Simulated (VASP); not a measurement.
# TiAgHg2 (P4/mmm) in VASP: notebook

Runs on TiAgHg2. Level: PBEsol. Tasks: single point.

Program: VASP 6.6.1. These are calculated values, not measurements. Logs are shortened: lines on timing, memory, paths and dates and some standing lists are left out, and cuts for length are marked.

### Step 1. The cell of the first run

The structure is tetragonal, space group P4/mmm (No. 123). Conventional cell: a = 4.231 Å, b = 4.231 Å, c = 4.140 Å, α = 90.00°, β = 90.00°, γ = 90.00°. Ti (site symmetry 4/mmm) has 8 Hg at 2.96 Å and 4 Ag at 2.99 Å within 3.9 Å. Ag (site symmetry 4/mmm) has 8 Hg at 2.96 Å and 4 Ti at 2.99 Å within 3.9 Å. Hg (site symmetry mmm) has 4 Ti at 2.96 Å and 4 Ag at 2.96 Å and 4 Hg at 2.99 Å within 3.9 Å.

### Step 2. Single point, PBEsol (18.53 Å³/atom)

INCAR reads:

```
SYSTEM = TiAgHg2
PREC = Accurate ; ENCUT = 520
EDIFF = 1E-6 ; ISMEAR = -1
SIGMA = 0.03 ; LREAL = .False.
LASPH = .True. ; NELM = 80
ALGO = Normal ; ISIF = 2
LWAVE = .False. ; LCHARG = .False.
GGA = PS ; NBANDS = 32
```

KPOINTS reads:

```
Automatic mesh
0
Gamma
  8 8 8
  0 0 0
```

POSCAR reads:

```
TiAgHg2
1.0
    4.2313932130      0.0000000000      0.0000000000
    0.0000000000      4.2313932130      0.0000000000
    0.0000000000      0.0000000000      4.1396280590
Ti Ag Hg
1 1 2
Direct
    0.5000000000      0.5000000000      0.0000000000
    0.0000000000      0.0000000000      0.0000000000
    0.0000000000      0.5000000000      0.5000000000
    0.5000000000      0.0000000000      0.5000000000
```

Potentials or basis: VASP PAW PBE potentials, release 64 (Ti_sv, Ag, Hg).

Started as:

```console
cat potpaw_PBE.64/Ti_sv/POTCAR potpaw_PBE.64/Ag/POTCAR potpaw_PBE.64/Hg/POTCAR > POTCAR
mpirun -np 1 vasp_std > vasp.out
```

OUTCAR:

```text
SYSTEM = TiAgHg2
   PREC = Accurate
   ENCUT = 520
   EDIFF = 1E-6
   ISMEAR = -1
   LREAL = .False.
   LASPH = .True.
   NELM = 80
   ISIF = 2
   GGA = PS

 ion  position               nearest neighbor table
   1  0.500  0.500  0.000-   3 2.96   4 2.96   3 2.96   4 2.96   4 2.96   4 2.96   3 2.96   3 2.96
                             2 2.99   2 2.99   2 2.99   2 2.99
   2  0.000  0.000  0.000-   3 2.96   4 2.96   3 2.96   4 2.96   3 2.96   3 2.96   4 2.96   4 2.96
                             1 2.99   1 2.99   1 2.99   1 2.99
   3  0.000  0.500  0.500-   1 2.96   2 2.96   1 2.96   2 2.96   2 2.96   2 2.96   1 2.96   1 2.96
                             4 2.99   4 2.99   4 2.99   4 2.99
   4  0.500  0.000  0.500-   1 2.96   2 2.96   1 2.96   2 2.96   1 2.96   1 2.96   2 2.96   2 2.96
                             3 2.99   3 2.99   3 2.99   3 2.99

  LATTYP: Found a simple tetragonal cell.
 ALAT       =     4.2313932130
 C/A-ratio  =     0.9783132530

  Lattice vectors:

 A1 = (   4.2313932130,   0.0000000000,   0.0000000000)
 A2 = (   0.0000000000,   4.2313932130,   0.0000000000)
 A3 = (   0.0000000000,   0.0000000000,   4.1396280590)

Analysis of symmetry for initial positions (statically):
=====================================================================
 Subroutine PRICEL returns:
 Original cell was already a primitive cell.

 Routine SETGRP: Setting up the symmetry group for a
 simple tetragonal supercell.

 Subroutine GETGRP returns: Found 16 space group operations
 (whereof 16 operations were pure point group operations)
 out of a pool of 16 trial point group operations.

The static configuration has the point symmetry D_4h.

Analysis of symmetry for dynamics (positions and initial velocities):
=====================================================================
 Subroutine PRICEL returns:
 Original cell was already a primitive cell.

 Routine SETGRP: Setting up the symmetry group for a
 simple tetragonal supercell.

 Subroutine GETGRP returns: Found 16 space group operations
 (whereof 16 operations were pure point group operations)
 out of a pool of 16 trial point group operations.

The dynamic configuration has the point symmetry D_4h.

 Subroutine INISYM returns: Found 16 space group operations
 (whereof 16 operations are pure point group operations),
 and found     1 'primitive' translations

----------------------------------------------------------------------------------------

                                     Primitive cell

  volume of cell :      74.1188

  direct lattice vectors                    reciprocal lattice vectors
     4.231393213  0.000000000  0.000000000     0.236328781  0.000000000  0.000000000
     0.000000000  4.231393213  0.000000000     0.000000000  0.236328781  0.000000000
     0.000000000  0.000000000  4.139628059     0.000000000  0.000000000  0.241567596

  length of vectors
     4.231393213  4.231393213  4.139628059     0.236328781  0.236328781  0.241567596

  position of ions in fractional coordinates (direct lattice)
     0.500000000  0.500000000  0.000000000
     0.000000000  0.000000000  0.000000000
     0.000000000  0.500000000  0.500000000
     0.500000000  0.000000000  0.500000000

  ion indices of the primitive-cell ions
   primitive index   ion index
                 1           1
                 2           2
                 3           3
                 4           4

----------------------------------------------------------------------------------------

 KPOINTS: Automatic mesh

Automatic generation of k-mesh.
 Grid dimensions read from file:
 generate k-points for:    8    8    8

 Generating k-lattice:

  Cartesian coordinates                     Fractional coordinates (reciprocal lattice)
     0.029541098  0.000000000  0.000000000     0.125000000  0.000000000  0.000000000
     0.000000000  0.029541098  0.000000000     0.000000000  0.125000000  0.000000000
     0.000000000  0.000000000  0.030195950     0.000000000  0.000000000  0.125000000

  Length of vectors
     0.029541098  0.029541098  0.030195950

  Shift w.r.t. Gamma in fractional coordinates (k-lattice)
     0.000000000  0.000000000  0.000000000

 Subroutine IBZKPT returns following result:
 ===========================================

 Found     75 irreducible k-points:

 Following reciprocal coordinates:
            Coordinates               Weight
  0.000000  0.000000  0.000000      1.000000
  0.125000  0.000000  0.000000      4.000000
  0.250000  0.000000  0.000000      4.000000
  0.375000  0.000000  0.000000      4.000000
  0.500000  0.000000  0.000000      2.000000
  0.125000  0.125000  0.000000      4.000000
[... 16 lines left out ...]
  0.375000  0.125000  0.125000     16.000000
  0.500000  0.125000  0.125000      8.000000
 [... further k-points ...]
   k-points           NKPTS =     75   k-points in BZ     NKDIM =     75   number of bands    NBANDS=     32
   number of dos      NEDOS =    301   number of ions     NIONS =      4
   total plane-waves  NPLWV =  32768
   dimension x,y,z NGX =    32 NGY =   32 NGZ =   32
   dimension x,y,z NGXF=    64 NGYF=   64 NGZF=   64
   ions per type =               1   1   2
   NGX,Y,Z   is equivalent  to a cutoff of  12.57, 12.57, 12.85 a.u.
   NGXF,Y,Z  is equivalent  to a cutoff of  25.14, 25.14, 25.70 a.u.
 SYSTEM =  TiAgHg2
   PREC   = accura    normal or accurate (medium, high low for compatibility)
   ISTART =      0    job   : 0-new  1-cont  2-samecut
   ICHARG =      2    charge: 1-file 2-atom 10-const
   ISPIN  =      1    spin polarized calculation?
   LNONCOLLINEAR =      F non collinear calculations
   LSORBIT =      F    spin-orbit coupling
   LASPH  =      T    aspherical Exc in radial PAW
   ENCUT  =  520.0 eV  38.22 Ry    6.18 a.u.   7.87  7.87  7.70*2*pi/ulx,y,z
   NELM   =     80;   NELMIN=  2; NELMDL= -5     # of ELM steps
   EDIFF  = 0.1E-05   stopping-criterion for ELM
   LREAL  =      F    real-space projection
   EDIFFG = 0.1E-04   stopping-criterion for IOM
   NSW    =      0    number of steps for IOM
   IBRION =     -1    ionic relax: 0-MD 1-quasi-New 2-CG
   NFREE  =      0    steps in history (QN), initial steepest desc. (CG)
   ISIF   =      2    stress and relaxation
   ISYM   =      2    0-nonsym 1-usesym 2-fastsym
   POTIM  = 0.5000    time-step for ionic-motion
   TEBEG  =    0.0;   TEEND  =   0.0 temperature during run
   PSTRESS=    0.0 pullay stress
   NELECT =      47.0000    total number of electrons
   NUPDOWN=      -1.0000    fix difference up-down
   EMIN   =  10.00;   EMAX   =-10.00  energy-range for DOS
   EFERMI =   0.00;   METHOD = LEGACY
   ISMEAR =    -1;   SIGMA  =   0.03  broadening in eV -4-tet -1-fermi 0-gaus
   EFERMI_NEDOS =   21; number of points for ismear=-14 and -15
   IALGO  =     38    algorithm
   IMIX   =      4    mixing-type and parameters
     AMIX     =   0.40;   BMIX     =  1.00
     AMIX_MAG =   1.60;   BMIX_MAG =  1.00
  volume/ion in A,a.u.               =      18.53       125.04
  Fermi-wavevector in a.u.,A,eV,Ry     =   1.406473  2.657849 26.914589  1.978166
  Thomas-Fermi vector in A             =   2.528830
   LORBIT       =      0    0 simple, 1 ext, 2 COOP (PROOUT), +10 PAW based schemes
   GGA     = PS    functional components
   LHFCALC =     F    Hartree Fock is set to
   AEXX    =    0.0000 exact exchange contribution
   IVDW    =     0    specifies the selected vdW correction
   LEPSILON=     F    determine dielectric tensor
   LRPA    =     F    only Hartree local field effects (RPA)
 non-spin polarized calculation
  energy-cutoff  :      520.00
  volume of cell :       74.12
 maximum number of plane-waves:      2016
 NGX is ok and might be reduce to    32
   NGX = 15   NGY = 15   NGZ = 15

 number of electron      47.0000006 magnetization

 Free energy of the ion-electron system (eV)
  ---------------------------------------------------
  ext. energy  EPLUGINS =         0.00000000
  ---------------------------------------------------
  free energy    TOTEN  =       -12.62691756 eV

  energy without entropy =      -12.61129558  energy(sigma->0) =      -12.61910657

 E-fermi :   6.0962     XC(G=0): -12.0321

 val. band max:        6.0939493184   @ k =   0.3750   0.3750   0.2500
 cond. band min:       6.1121832885   @ k =   0.3750   0.0000   0.5000
 fundamental gap:      0.0182339701
 Fermi energy:         6.0961565857

 k-point     1 :       0.0000    0.0000    0.0000
  band No.  band energies     occupation
      1     -51.0623      2.00000
      2     -27.4324      2.00000
      3     -27.4324      2.00000
      4     -27.3771      2.00000
      5      -3.3681      2.00000
      6      -2.3908      2.00000
[... 24 lines left out ...]
     31      12.9909      0.00000
     32      14.4254      0.00000

 k-point     2 :       0.1250    0.0000    0.0000
  band No.  band energies     occupation
      1     -51.0623      2.00000
      2     -27.4337      2.00000
      3     -27.4324      2.00000
      4     -27.3772      2.00000
      5      -3.2050      2.00000
      6      -2.3105      2.00000
[... 24 lines left out ...]
     31      13.4630      0.00000
     32      14.3551      0.00000

 k-point     3 :       0.2500    0.0000    0.0000
  band No.  band energies     occupation
      1     -51.0622      2.00000
      2     -27.4368      2.00000
      3     -27.4325      2.00000
      4     -27.3776      2.00000
      5      -2.7315      2.00000
      6      -2.0859      2.00000
[... 24 lines left out ...]
     31      13.4623      0.00000
     32      13.7389      0.00000

 k-point     4 :       0.3750    0.0000    0.0000
  band No.  band energies     occupation
      1     -51.0620      2.00000
      2     -27.4399      2.00000
      3     -27.4327      2.00000
      4     -27.3779      2.00000
      5      -2.0454      2.00000
      6      -1.7658      2.00000
[... 654 lines left out ...]
     31      13.1151      0.00000
     32      13.6078      0.00000

 k-point    23 :       0.3750    0.1250    0.1250
  band No.  band energies     occupation
      1     -51.0620      2.00000
      2     -27.4395      2.00000
      3     -27.4338      2.00000
      4     -27.3793      2.00000
      5      -2.0910      2.00000
      6      -1.7337      2.00000
[... 24 lines left out ...]
     31      13.0715      0.00000
     32      13.6867      0.00000

 k-point    24 :       0.5000    0.1250    0.1250
  band No.  band energies     occupation
      1     -51.0619      2.00000
      2     -27.4407      2.00000
      3     -27.4338      2.00000
      4     -27.3794      2.00000
      5      -1.7026      2.00000
      6      -1.6015      2.00000
[... 24 lines left out ...]
     31      13.0874      0.00000
     32      13.8589      0.00000

 [... further k-points ...]

------------------------ aborting loop because EDIFF is reached ----------------------------------------

  FORCE on cell =-STRESS in cart. coord.  units (eV):
  Direction    XX          YY          ZZ          XY          YZ          ZX
  --------------------------------------------------------------------------------------
  -------------------------------------------------------------------------------------
  Total        0.4967281      0.4967281     -0.2886175      0.0000000     -0.0000000      0.0000000
  in kB       10.7374524     10.7374524     -6.2388587      0.0000000     -0.0000000      0.0000000
  external PRESSURE =       5.0786820 kB  Pullay stress =       0.0000000 kB

 VOLUME and BASIS-vectors are now :
 -----------------------------------------------------------------------------
  energy-cutoff  :      520.00
  volume of cell :       74.12
      direct lattice vectors                 reciprocal lattice vectors
     4.231393213  0.000000000  0.000000000     0.236328781  0.000000000  0.000000000
     0.000000000  4.231393213  0.000000000     0.000000000  0.236328781  0.000000000
     0.000000000  0.000000000  4.139628059     0.000000000  0.000000000  0.241567596

 POSITION                                       TOTAL-FORCE (eV/Angst)
 -----------------------------------------------------------------------------------
      2.11570      2.11570      0.00000         0.000000      0.000000      0.000000
      0.00000      0.00000      0.00000         0.000000      0.000000      0.000000
      0.00000      2.11570      2.06981         0.000000      0.000000      0.000000
      2.11570      0.00000      2.06981         0.000000      0.000000      0.000000
 -----------------------------------------------------------------------------------
    total drift:                                0.000000     -0.000000     -0.000000

  FREE ENERGIE OF THE ION-ELECTRON SYSTEM (eV)
  ---------------------------------------------------
  free  energy   TOTEN  =       -12.6269175619 eV

  energy  without entropy=      -12.6112955804  energy(sigma->0) =      -12.61910657
```

It took 73 s on 1 thread of AMD EPYC 9R45 (Zen 5), shared host; peak memory 0.27 GiB.

Results:

| Quantity | Value |
| --- | --- |
| Free energy | -12.6269 eV |
| Pressure | 0.5 GPa |
| Band gap on the k mesh | zero (an odd number of electrons rules out a gap without spin polarisation) |

Caveat: the PAW data sets were made with another functional, which shifts forces and pressure a little; spin-orbit coupling is left out, which moves the levels of the heavy elements.

(Part 1 of 2 ends here.)
